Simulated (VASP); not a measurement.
# ZrAu (P4/mmm) in VASP: notebook

ZrAu is run at these levels: PBEsol; tasks: single point.

Program: VASP 6.6.1. These are calculated values, not measurements. Logs are shortened: lines on timing, memory, paths and dates and some standing lists are left out, and cuts for length are marked.

## Step 1: The cell of the first run

The structure is tetragonal, space group P4/mmm (No. 123). The conventional cell has a = 3.166 Å, b = 3.166 Å, c = 3.918 Å, α = 90.00°, β = 90.00°, γ = 90.00°. Zr (site symmetry 4/mmm) has 8 Au at 2.97 Å and 6 Zr at 3.17 to 3.92 Å within 4.0 Å. Au (site symmetry 4/mmm) has 8 Zr at 2.97 Å and 6 Au at 3.17 to 3.92 Å within 4.0 Å.

## Step 2: Single point, PBEsol

File INCAR:

```
PREC     = Accurate       # precision mode
ENCUT    = 500            # plane-wave cutoff, eV
EDIFF    = 1E-6           # SCF threshold, eV
ISMEAR   = 1              # smearing method
SIGMA    = 0.1            # smearing width, eV
LREAL    = False          # projectors in reciprocal space
LASPH    = True           # aspherical terms in the spheres
NELM     = 120            # most SCF steps
ALGO     = Normal         # electronic algorithm
ISIF     = 2              # what is computed and relaxed
LWAVE    = False          # write WAVECAR
LCHARG   = False          # write CHGCAR
GGA      = PS             # functional
NBANDS   = 18             # bands
GGA_COMPAT= False
```

File KPOINTS:

```
regular mesh
0
Gamma
  4 4 4
```

File POSCAR:

```
ZrAu
1.0
    3.1656600000      0.0000000000      0.0000000000
    0.0000000000      3.1656600000      0.0000000000
    0.0000000000      0.0000000000      3.9175400000
Zr Au
1 1
Direct
    0.0000000000      0.0000000000      0.0000000000
    0.5000000000      0.5000000000      0.5000000000
```

Potentials or basis: VASP PAW PBE potentials, release 64 (Zr_sv, Au).

On the command line:

```console
> cat potpaw_PBE.64/Zr_sv/POTCAR potpaw_PBE.64/Au/POTCAR > POTCAR
> mpirun -np 1 vasp_std > vasp.out
```

OUTCAR:

```text
PREC = Accurate
   ENCUT = 500
   EDIFF = 1E-6
   ISMEAR = 1
   LREAL = False
   LASPH = True
   NELM = 120
   ISIF = 2
   GGA = PS

 ion  position               nearest neighbor table
   1  0.000  0.000  0.000-   2 2.97   2 2.97   2 2.97   2 2.97   2 2.97   2 2.97   2 2.97   2 2.97

   2  0.500  0.500  0.500-   1 2.97   1 2.97   1 2.97   1 2.97   1 2.97   1 2.97   1 2.97   1 2.97

  LATTYP: Found a simple tetragonal cell.
 ALAT       =     3.1656600000
 C/A-ratio  =     1.2375112931

  Lattice vectors:

 A1 = (   3.1656600000,   0.0000000000,   0.0000000000)
 A2 = (   0.0000000000,   3.1656600000,   0.0000000000)
 A3 = (   0.0000000000,   0.0000000000,   3.9175400000)

Analysis of symmetry for initial positions (statically):
=====================================================================
 Subroutine PRICEL returns:
 Original cell was already a primitive cell.

 Routine SETGRP: Setting up the symmetry group for a
 simple tetragonal supercell.

 Subroutine GETGRP returns: Found 16 space group operations
 (whereof 16 operations were pure point group operations)
 out of a pool of 16 trial point group operations.

The static configuration has the point symmetry D_4h.

Analysis of symmetry for dynamics (positions and initial velocities):
=====================================================================
 Subroutine PRICEL returns:
 Original cell was already a primitive cell.

 Routine SETGRP: Setting up the symmetry group for a
 simple tetragonal supercell.

 Subroutine GETGRP returns: Found 16 space group operations
 (whereof 16 operations were pure point group operations)
 out of a pool of 16 trial point group operations.

The dynamic configuration has the point symmetry D_4h.

 Subroutine INISYM returns: Found 16 space group operations
 (whereof 16 operations are pure point group operations),
 and found     1 'primitive' translations

----------------------------------------------------------------------------------------

                                     Primitive cell

  volume of cell :      39.2592

  direct lattice vectors                    reciprocal lattice vectors
     3.165660000  0.000000000  0.000000000     0.315889893  0.000000000  0.000000000
     0.000000000  3.165660000  0.000000000     0.000000000  0.315889893  0.000000000
     0.000000000  0.000000000  3.917540000     0.000000000  0.000000000  0.255262231

  length of vectors
     3.165660000  3.165660000  3.917540000     0.315889893  0.315889893  0.255262231

  position of ions in fractional coordinates (direct lattice)
     0.000000000  0.000000000  0.000000000
     0.500000000  0.500000000  0.500000000

  ion indices of the primitive-cell ions
   primitive index   ion index
                 1           1
                 2           2

----------------------------------------------------------------------------------------

 KPOINTS: regular mesh

Automatic generation of k-mesh.
 Grid dimensions read from file:
 generate k-points for:    4    4    4

 Generating k-lattice:

  Cartesian coordinates                     Fractional coordinates (reciprocal lattice)
     0.078972473  0.000000000  0.000000000     0.250000000  0.000000000  0.000000000
     0.000000000  0.078972473  0.000000000     0.000000000  0.250000000  0.000000000
     0.000000000  0.000000000  0.063815558     0.000000000  0.000000000  0.250000000

  Length of vectors
     0.078972473  0.078972473  0.063815558

  Shift w.r.t. Gamma in fractional coordinates (k-lattice)
     0.000000000  0.000000000  0.000000000

 Subroutine IBZKPT returns following result:
 ===========================================

 Found     18 irreducible k-points:

 Following reciprocal coordinates:
            Coordinates               Weight
  0.000000  0.000000  0.000000      1.000000
  0.250000  0.000000  0.000000      4.000000
  0.500000  0.000000  0.000000      2.000000
  0.250000  0.250000  0.000000      4.000000
  0.500000  0.250000  0.000000      4.000000
  0.500000  0.500000  0.000000      1.000000
[... 10 lines left out ...]
  0.500000  0.250000  0.500000      4.000000
  0.500000  0.500000  0.500000      1.000000
   k-points           NKPTS =     18   k-points in BZ     NKDIM =     18   number of bands    NBANDS=     18
   number of dos      NEDOS =    301   number of ions     NIONS =      2
   total plane-waves  NPLWV =  17280
   dimension x,y,z NGX =    24 NGY =   24 NGZ =   30
   dimension x,y,z NGXF=    48 NGYF=   48 NGZF=   60
   ions per type =               1   1
   NGX,Y,Z   is equivalent  to a cutoff of  12.60, 12.60, 12.73 a.u.
   NGXF,Y,Z  is equivalent  to a cutoff of  25.21, 25.21, 25.46 a.u.
 SYSTEM =  unknown system
   PREC   = accura    normal or accurate (medium, high low for compatibility)
   ISTART =      0    job   : 0-new  1-cont  2-samecut
   ICHARG =      2    charge: 1-file 2-atom 10-const
   ISPIN  =      1    spin polarized calculation?
   LNONCOLLINEAR =      F non collinear calculations
   LSORBIT =      F    spin-orbit coupling
   LASPH  =      T    aspherical Exc in radial PAW
   ENCUT  =  500.0 eV  36.75 Ry    6.06 a.u.   5.77  5.77  7.14*2*pi/ulx,y,z
   NELM   =    120;   NELMIN=  2; NELMDL= -5     # of ELM steps
   EDIFF  = 0.1E-05   stopping-criterion for ELM
   LREAL  =      F    real-space projection
   EDIFFG = 0.1E-04   stopping-criterion for IOM
   NSW    =      0    number of steps for IOM
   IBRION =     -1    ionic relax: 0-MD 1-quasi-New 2-CG
   NFREE  =      0    steps in history (QN), initial steepest desc. (CG)
   ISIF   =      2    stress and relaxation
   ISYM   =      2    0-nonsym 1-usesym 2-fastsym
   POTIM  = 0.5000    time-step for ionic-motion
   TEBEG  =    0.0;   TEEND  =   0.0 temperature during run
   PSTRESS=    0.0 pullay stress
   NELECT =      23.0000    total number of electrons
   NUPDOWN=      -1.0000    fix difference up-down
   EMIN   =  10.00;   EMAX   =-10.00  energy-range for DOS
   EFERMI =   0.00;   METHOD = LEGACY
   ISMEAR =     1;   SIGMA  =   0.10  broadening in eV -4-tet -1-fermi 0-gaus
   EFERMI_NEDOS =   21; number of points for ismear=-14 and -15
   IALGO  =     38    algorithm
   IMIX   =      4    mixing-type and parameters
     AMIX     =   0.40;   BMIX     =  1.00
     AMIX_MAG =   1.60;   BMIX_MAG =  1.00
  volume/ion in A,a.u.               =      19.63       132.47
  Fermi-wavevector in a.u.,A,eV,Ry     =   1.369841  2.588624 25.530843  1.876464
  Thomas-Fermi vector in A             =   2.495680
   LORBIT       =      0    0 simple, 1 ext, 2 COOP (PROOUT), +10 PAW based schemes
   GGA     = PS    functional components
   LHFCALC =     F    Hartree Fock is set to
   AEXX    =    0.0000 exact exchange contribution
   IVDW    =     0    specifies the selected vdW correction
   LEPSILON=     F    determine dielectric tensor
   LRPA    =     F    only Hartree local field effects (RPA)
 non-spin polarized calculation
 Methfessel and Paxton  Order N= 1 SIGMA  =   0.10
  energy-cutoff  :      500.00
  volume of cell :       39.26
 maximum number of plane-waves:      1032
 NGX is ok and might be reduce to    24
   NGX = 11   NGY = 11   NGZ = 15

 number of electron      23.0000003 magnetization

 Free energy of the ion-electron system (eV)
  ---------------------------------------------------
  ext. energy  EPLUGINS =         0.00000000
  ---------------------------------------------------
  free energy    TOTEN  =       -14.22723700 eV

  energy without entropy =      -14.22327796  energy(sigma->0) =      -14.22591732

 E-fermi :   9.5870     XC(G=0): -12.0694

 val. band max:        9.5791378985   @ k =   0.2500   0.0000   0.2500
 cond. band min:       9.7021233056   @ k =   0.5000   0.0000   0.5000
 fundamental gap:      0.1229854071
 Fermi energy:         9.5870013428

 k-point     1 :       0.0000    0.0000    0.0000
  band No.  band energies     occupation
      1     -39.4539      2.00000
      2     -17.5609      2.00000
      3     -17.1724      2.00000
      4     -17.1724      2.00000
      5       1.4032      2.00000
      6       3.4870      2.00000
[... 10 lines left out ...]
     17      17.7850      0.00000
     18      17.7850      0.00000

 k-point     2 :       0.2500    0.0000    0.0000
  band No.  band energies     occupation
      1     -39.4261      2.00000
      2     -17.5342      2.00000
      3     -17.4793      2.00000
      4     -17.1477      2.00000
      5       2.5783      2.00000
      6       3.8705      2.00000
[... 10 lines left out ...]
     17      17.2766      0.00000
     18      20.6872      0.00000

 k-point     3 :       0.5000    0.0000    0.0000
  band No.  band energies     occupation
      1     -39.3981      2.00000
      2     -17.7713      2.00000
      3     -17.5072      2.00000
      4     -17.1229      2.00000
      5       3.8076      2.00000
      6       4.4835      2.00000
[... 10 lines left out ...]
     17      19.0593      0.00000
     18      21.6803      0.00000

 k-point     4 :       0.2500    0.2500    0.0000
  band No.  band energies     occupation
      1     -39.3991      2.00000
      2     -17.5029      2.00000
      3     -17.4549      2.00000
      4     -17.4299      2.00000
      5       3.4195      2.00000
      6       4.1732      2.00000
[... 249 lines left out ...]
      4     -17.4312      2.00000
      5       4.2585      2.00000
      6       4.6229      2.00000
[... 10 lines left out ...]
     17      16.6126      0.00000
     18      20.1863      0.00000

 k-point    17 :       0.5000    0.2500    0.5000
  band No.  band energies     occupation
      1     -39.3688      2.00000
      2     -17.7121      2.00000
      3     -17.5411      2.00000
      4     -17.4035      2.00000
      5       4.0094      2.00000
      6       4.3662      2.00000
[... 10 lines left out ...]
     17      15.0268      0.00000
     18      17.8587      0.00000

 k-point    18 :       0.5000    0.5000    0.5000
  band No.  band energies     occupation
      1     -39.3419      2.00000
      2     -17.6790      2.00000
      3     -17.6790      2.00000
      4     -17.5129      2.00000
      5       4.0073      2.00000
      6       4.4267      2.00000
[... 10 lines left out ...]
     17      17.3628      0.00000
     18      17.9755      0.00000

------------------------ aborting loop because EDIFF is reached ----------------------------------------

  FORCE on cell =-STRESS in cart. coord.  units (eV):
  Direction    XX          YY          ZZ          XY          YZ          ZX
  --------------------------------------------------------------------------------------
  -------------------------------------------------------------------------------------
  Total       -1.5009991     -1.5009991     -0.6188536      0.0000000     -0.0000000     -0.0000000
  in kB      -61.2560570    -61.2560570    -25.2555328      0.0000000     -0.0000000     -0.0000000
  external PRESSURE =     -49.2558823 kB  Pullay stress =       0.0000000 kB

 VOLUME and BASIS-vectors are now :
 -----------------------------------------------------------------------------
  energy-cutoff  :      500.00
  volume of cell :       39.26
      direct lattice vectors                 reciprocal lattice vectors
     3.165660000  0.000000000  0.000000000     0.315889893  0.000000000  0.000000000
     0.000000000  3.165660000  0.000000000     0.000000000  0.315889893  0.000000000
     0.000000000  0.000000000  3.917540000     0.000000000  0.000000000  0.255262231

 POSITION                                       TOTAL-FORCE (eV/Angst)
 -----------------------------------------------------------------------------------
      0.00000      0.00000      0.00000         0.000000      0.000000      0.000000
      1.58283      1.58283      1.95877         0.000000      0.000000      0.000000
 -----------------------------------------------------------------------------------
    total drift:                                0.000000      0.000000     -0.000000

  FREE ENERGIE OF THE ION-ELECTRON SYSTEM (eV)
  ---------------------------------------------------
  free  energy   TOTEN  =       -14.2272369966 eV

  energy  without entropy=      -14.2232779644  energy(sigma->0) =      -14.22591732
```

Run time: 13 s. Hardware: 1 thread of Intel Xeon Platinum 8259CL at 2.50GHz (Skylake/Cascade Lake), shared host; peak memory 0.15 GiB.

Results:

- Free energy: -14.2272 eV
- Pressure: -4.9 GPa
- Band gap on the k mesh: zero (an odd number of electrons rules out a gap without spin polarisation)

Caveat: the k points lie up to 0.50 Å⁻¹ apart, too coarse for converged energies and pressures of a metal; the PAW data sets were made with another functional, which shifts forces and pressure a little; spin-orbit coupling is left out, which moves the levels of the heavy elements.

## Step 3: Single point, PBEsol

File INCAR:

```
SYSTEM = ZrAu
ALGO     = Normal         ! electronic algorithm
EDIFF    = 1E-6           ! SCF threshold, eV
ENCUT    = 500            ! plane-wave cutoff, eV
GGA      = PS             ! functional
GGA_COMPAT= .FALSE.      
ISIF     = 2              ! what is computed and relaxed
ISMEAR   = 1              ! smearing method
LASPH    = .TRUE.         ! aspherical terms in the spheres
LCHARG   = .FALSE.        ! write CHGCAR
LREAL    = .FALSE.        ! projectors in reciprocal space
LWAVE    = .FALSE.        ! write WAVECAR
NBANDS   = 18             ! bands
NELM     = 120            ! most SCF steps
PREC     = Accurate       ! precision mode
SIGMA    = 0.1            ! smearing width, eV
```

File KPOINTS:

```
k-points
0
G
  6 6 5
  0 0 0
```

POSCAR is that of step 2.

Potentials or basis: VASP PAW PBE potentials, release 64 (Zr_sv, Au).

On the command line:

```console
> cat potpaw_PBE.64/Zr_sv/POTCAR potpaw_PBE.64/Au/POTCAR > POTCAR
> mpirun -np 1 vasp_std > vasp.out
```

It took 14 s on 1 thread of Intel Xeon Platinum 8259CL at 2.50GHz (Skylake/Cascade Lake), shared host; peak memory 0.15 GiB.

Results (log left out):

* Free energy: -14.0588 eV
* Pressure: -4.3 GPa
* Band gap on the k mesh: zero (an odd number of electrons rules out a gap without spin polarisation)

Stress tensor (GPa, compression positive):
```
-6.21  0.00  0.00
 0.00 -6.21  0.00
 0.00  0.00 -0.35
```

Levels at points of the mesh, in eV from the Fermi level:
| k point | band 9 | band 10 | band 11 | band 12 | band 13 | band 14 | band 15 | band 16 |
| --- | --- | --- | --- | --- | --- | --- | --- | --- |
| (0.00, 0.00, 0.00) | -4.61 | -3.99 | -0.45 | 0.45 | 3.25 | 3.63 | 3.63 | 4.18 |
| (0.50, 0.00, 0.00) | -4.27 | -3.55 | -1.87 | -0.89 | -0.77 | 1.43 | 2.93 | 6.04 |
| (0.50, 0.50, 0.00) | -3.14 | -1.54 | 0.97 | 0.97 | 2.40 | 2.73 | 2.73 | 5.49 |

Caveat: the stress differs along the axes, from -6 to -0 GPa; the PAW data sets were made with another functional, which shifts forces and pressure a little; spin-orbit coupling is left out, which moves the levels of the heavy elements.

The gap in the log of VASP goes by the Fermi energy; the results here count the filled bands.